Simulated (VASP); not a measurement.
# RbAsO3 (Pm-3m) in VASP: a series of runs, part 2 of 2

VASP 6.6.1.

### 3 Relaxation of cell and atoms, PBEsol, target pressure 30 GPa, at which the enthalpy is minimised

Contents of INCAR:

```
SYSTEM = RbAsO3
PREC = Accurate
ENCUT = 600
EDIFF = 1E-7
ISMEAR = -1
SIGMA = 0.05
LREAL = .False.
LASPH = .True.
NELM = 100
ALGO = Normal
ISIF = 3
LWAVE = .False.
LCHARG = .False.
GGA = PS
IBRION = 2
NSW = 80
EDIFFG = -0.01
PSTRESS = 300.0
```

Contents of KPOINTS:

```
regular mesh
0
Gamma
  6 6 6
  0 0 0
```

Contents of POSCAR:

```
RbAsO3
1.0
    3.9394160000      0.0000000000      0.0000000000
    0.0000000000      3.9394160000      0.0000000000
    0.0000000000      0.0000000000      3.9394160000
Rb As O
1 1 3
Direct
    0.0000000000      0.0000000000      0.0000000000
    0.5000000000      0.5000000000      0.5000000000
    0.5000000000      0.5000000000      0.0000000000
    0.5000000000      0.0000000000      0.5000000000
    0.0000000000      0.5000000000      0.5000000000
```

Potentials or basis: VASP PAW PBE potentials, release 64 (Rb_sv, As, O).

On the command line:

```sh
$ cat potpaw_PBE.64/Rb_sv/POTCAR potpaw_PBE.64/As/POTCAR potpaw_PBE.64/O/POTCAR > POTCAR
$ mpirun -np 1 vasp_std > vasp.out
```

It took 53 s on 1 thread of Intel Xeon 6975P-C (Granite Rapids), shared host; peak memory 0.21 GiB.

The run converged. Its results:

```
Free energy                                                : -26.4554 eV
Relaxed volume                                             : 9.88 Å³/atom
Relaxed cell                                               : a = 3.669 Å, b = 3.669 Å, c = 3.669 Å, α = 90.00°, β = 90.00°, γ = 90.00°
Space group after relaxing (to 0.1 Å)                      : Pm-3m (No. 221)
Energy change on relaxing (the run minimises the enthalpy) : +131.7 meV/atom
Ionic steps                                                : 7
Pressure after relaxing                                    : 30.0 GPa
Band gap on the k mesh                                     : zero (bands 16 and 17 overlap by 0.36 eV)
```

Step by step:
| step | energy change (eV) | largest force (eV/Å) | pressure (GPa) | volume (Å³) |
| --- | --- | --- | --- | --- |
| 1 | 0.0000 | 0.0000 | -6.04 | 61.14 |
| 2 | 4.7245 | 0.0000 | 124.27 | 39.89 |
| 3 | 0.5578 | 0.0000 | 27.09 | 49.98 |
| 4 | 0.6286 | 0.0000 | 29.13 | 49.57 |
| 5 | 0.6684 | 0.0000 | 30.29 | 49.36 |
| 6 | 0.6468 | 0.0000 | 29.66 | 49.47 |
| 7 | 0.6586 | 0.0000 | 30.01 | 49.41 |

Final structure:
```xyz
5
Lattice="3.6695 0.0000 0.0000 0.0000 3.6695 0.0000 0.0000 0.0000 3.6695" Properties=species:S:1:pos:R:3 pbc="T T T"
Rb    0.0000    0.0000    0.0000
As    1.8347    1.8347    1.8347
O     1.8347    1.8347    0.0000
O     1.8347    0.0000    1.8347
O     0.0000    1.8347    1.8347
```

Levels at points of the mesh, in eV from the Fermi level:
```csv
k point,band 12,band 13,band 14,band 15,band 16,band 17,band 18,band 19,band 20
"(0.00, 0.00, 0.00)",-1.46,-1.46,-1.46,-0.34,-0.34,-0.34,8.10,8.10,9.76
"(0.50, 0.00, 0.00)",-2.27,-1.59,-1.59,-1.37,-1.37,3.12,8.57,10.46,11.23
"(0.50, 0.50, 0.00)",-2.62,-2.62,-1.17,-1.17,-0.06,5.94,7.15,7.15,11.82
"(0.50, 0.50, 0.50)",-1.45,-1.45,0.01,0.01,0.01,5.43,5.43,5.43,8.68
```

Caveat: the cell is relaxed towards a set pressure, so the run minimises the enthalpy, not the energy; the volume moved by over 15 % at a fixed basis, so the end points are rough; the PAW data sets were made with another functional, which shifts forces and pressure a little.

### 4 Relaxation of cell and atoms, PBEsol, target pressure 40 GPa, at which the enthalpy is minimised

Contents of INCAR:

```
ALGO     = Normal         # electronic algorithm
EDIFF    = 1E-6           # SCF threshold, eV
EDIFFG   = -0.01          # ionic threshold
ENCUT    = 600            # plane-wave cutoff, eV
GGA      = PS             # functional
IBRION   = 2              # ionic algorithm
ISIF     = 3              # what is computed and relaxed
ISMEAR   = -1             # smearing method
LASPH    = T              # aspherical terms in the spheres
LCHARG   = F              # write CHGCAR
LREAL    = F              # projectors in reciprocal space
LWAVE    = F              # write WAVECAR
NELM     = 100            # most SCF steps
NSW      = 80             # ionic steps
PREC     = Accurate       # precision mode
PSTRESS  = 400.0        
SIGMA    = 0.05           # smearing width, eV
```

Contents of KPOINTS:

```
k-points
0
Gamma
  6 6 6
```

POSCAR is that of step 3.

Potentials or basis: VASP PAW PBE potentials, release 64 (Rb_sv, As, O).

On the command line:

```sh
$ cat potpaw_PBE.64/Rb_sv/POTCAR potpaw_PBE.64/As/POTCAR potpaw_PBE.64/O/POTCAR > POTCAR
$ mpirun -np 1 vasp_std > vasp.out
```

OUTCAR:

```text
EDIFF = 1E-6
   EDIFFG = -0.01
   ENCUT = 600
   GGA = PS
   IBRION = 2
   ISIF = 3
   ISMEAR = -1
   LASPH = T
   LREAL = F
   NELM = 100
   NSW = 80
   PREC = Accurate
   PSTRESS = 400.0

 ion  position               nearest neighbor table
   1  0.000  0.000  0.000-   3 2.79   4 2.79   5 2.79   4 2.79   5 2.79   3 2.79   5 2.79   5 2.79
                             3 2.79   4 2.79   4 2.79   3 2.79   2 3.41   2 3.41   2 3.41   2 3.41
   2  0.500  0.500  0.500-   3 1.97   4 1.97   5 1.97   3 1.97   4 1.97   5 1.97   1 3.41   1 3.41
                             1 3.41   1 3.41   1 3.41   1 3.41   1 3.41   1 3.41
   3  0.500  0.500  0.000-   2 1.97   2 1.97   1 2.79   1 2.79   1 2.79   1 2.79
   4  0.500  0.000  0.500-   2 1.97   2 1.97   1 2.79   1 2.79   1 2.79   1 2.79
   5  0.000  0.500  0.500-   2 1.97   2 1.97   1 2.79   1 2.79   1 2.79   1 2.79

  LATTYP: Found a simple cubic cell.
 ALAT       =     3.9394160000

  Lattice vectors:

 A1 = (   3.9394160000,   0.0000000000,   0.0000000000)
 A2 = (   0.0000000000,   3.9394160000,   0.0000000000)
 A3 = (   0.0000000000,   0.0000000000,   3.9394160000)

Analysis of symmetry for initial positions (statically):
=====================================================================
 Subroutine PRICEL returns:
 Original cell was already a primitive cell.

 Routine SETGRP: Setting up the symmetry group for a
 simple cubic supercell.

 Subroutine GETGRP returns: Found 48 space group operations
[... 172 lines left out ...]
  Direction    XX          YY          ZZ          XY          YZ          ZX
  --------------------------------------------------------------------------------------
  -------------------------------------------------------------------------------------
  Total       -2.3038700     -2.3038700     -2.3038700     -0.0000000     -0.0000000     -0.0000000
  in kB      -60.3772069    -60.3772069    -60.3772069     -0.0000000     -0.0000000     -0.0000000
  external PRESSURE =    -460.3772069 kB  Pullay stress =     400.0000000 kB
[... 28 lines left out ...]
--------------------------------------- Ionic step        2  -------------------------------------------

 number of electron      32.0000006 magnetization

 E-fermi :  10.4479     XC(G=0): -14.2960

 val. band max:        9.2987130307   @ k =   0.0000   0.0000   0.0000
 cond. band min:      11.7988959788   @ k =   0.0000   0.0000   0.0000
 fundamental gap:      2.5001829482
 Fermi energy:        10.4478588187

 k-point     1 :       0.0000    0.0000    0.0000
  band No.  band energies     occupation
      1     -18.1397      2.00000
      2     -11.6923      2.00000
      3      -8.7473      2.00000
      4      -8.7473      2.00000
      5      -3.3775      2.00000
      6      -3.3775      2.00000
[... 571 lines left out ...]
--------------------------------------- Ionic step        5  -------------------------------------------

 number of electron      31.9999989 magnetization

 Free energy of the ion-electron system (eV)
  ---------------------------------------------------
  ext. energy  EPLUGINS =         0.00000000
  ---------------------------------------------------
  free energy    TOTEN  =       -26.09486981 eV

  energy without entropy =      -26.08803696  energy(sigma->0) =      -26.09145338

 E-fermi :   4.9912     XC(G=0): -12.5434

 val. band max:        4.9845907006   @ k =   0.5000   0.5000   0.5000
 cond. band min:       5.4312537449   @ k =   0.1667   0.1667   0.0000
 fundamental gap:      0.4466630443
 Fermi energy:         4.9912169181

 k-point     1 :       0.0000    0.0000    0.0000
  band No.  band energies     occupation
      1     -18.9541      2.00000
      2     -15.3591      2.00000
      3     -11.8372      2.00000
      4     -11.8372      2.00000
      5      -4.6282      2.00000
      6      -4.6282      2.00000
[... 485 lines left out ...]
  energy  without entropy=      -26.0880369597  energy(sigma->0) =      -26.09145338

  enthalpy is  TOTEN    =       -14.1731747677 eV   P V=       11.9216950374

 reached required accuracy - stopping structural energy minimisation
```

It took 36 s on 1 thread of Intel Xeon 6975P-C (Granite Rapids), shared host; peak memory 0.2 GiB.

Results:

- Free energy: -26.0949 eV
- Relaxed volume: 9.55 Å³/atom
- Relaxed cell: a = 3.628 Å, b = 3.628 Å, c = 3.628 Å, α = 90.00°, β = 90.00°, γ = 90.00°
- Space group after relaxing (to 0.1 Å): Pm-3m (No. 221)
- Energy change on relaxing (the run minimises the enthalpy): +203.8 meV/atom
- Ionic steps: 5
- Pressure after relaxing: 40.0 GPa
- Band gap on the k mesh: zero (bands 16 and 17 overlap by 0.31 eV)

The path:
```
step  energy change (eV)  largest force (eV/Å)  pressure (GPa)  volume (Å³)
   1              0.0000                0.0000           -6.04        61.14
   2             10.0235                0.0000          235.67        35.02
   3              0.7983                0.0000           34.03        48.71
   4              0.9366                0.0000           37.82        48.09
   5              1.0192                0.0000           39.99        47.75
```

Final structure:
```
Rb As O
1.0
     3.62796    0.00000    0.00000
     0.00000    3.62796    0.00000
     0.00000    0.00000    3.62796
Rb As O
1 1 3
Direct
  0.00000 0.00000 0.00000
  0.50000 0.50000 0.50000
  0.50000 0.50000 0.00000
  0.50000 0.00000 0.50000
  0.00000 0.50000 0.50000
```

Levels at points of the mesh, in eV from the Fermi level:
| k point | band 12 | band 13 | band 14 | band 15 | band 16 | band 17 | band 18 | band 19 | band 20 |
| --- | --- | --- | --- | --- | --- | --- | --- | --- | --- |
| (0.00, 0.00, 0.00) | -1.56 | -1.56 | -1.56 | -0.31 | -0.31 | -0.31 | 8.07 | 8.07 | 9.75 |
| (0.50, 0.00, 0.00) | -2.42 | -1.69 | -1.69 | -1.39 | -1.39 | 3.50 | 8.97 | 10.54 | 11.42 |
| (0.50, 0.50, 0.00) | -2.78 | -2.78 | -1.15 | -1.15 | -0.09 | 6.41 | 7.50 | 7.50 | 11.96 |
| (0.50, 0.50, 0.50) | -1.38 | -1.38 | -0.01 | -0.01 | -0.01 | 5.71 | 5.71 | 5.71 | 12.49 |

Caveat: the cell is relaxed towards a set pressure, so the run minimises the enthalpy, not the energy; the volume moved by over 15 % at a fixed basis, so the end points are rough; the PAW data sets were made with another functional, which shifts forces and pressure a little.

### 5 Overview

| cell | gap on the mesh (eV) | pressure (GPa) |
| --- | --- | --- |
| relaxed to 20 GPa | none | 19.9 |
| relaxed to 30 GPa | none | 30.0 |
| relaxed to 40 GPa | none | 40.0 |

Alike in all rows: task relaxation of cell and atoms; level PBEsol; potentials or basis VASP PAW PBE potentials, release 64 (Rb_sv, As, O); no spin polarisation; k mesh 6 × 6 × 6; cutoff (eV) 600; smearing fermi-dirac 0.05 eV.

Caveats: the cell is relaxed towards a set pressure, so the run minimises the enthalpy, not the energy; the volume moved by over 15 % at a fixed basis, so the end points are rough; the PAW data sets were made with another functional, which shifts forces and pressure a little.

Total energies depend on the potentials used, so only differences within one code and one set of settings carry meaning.
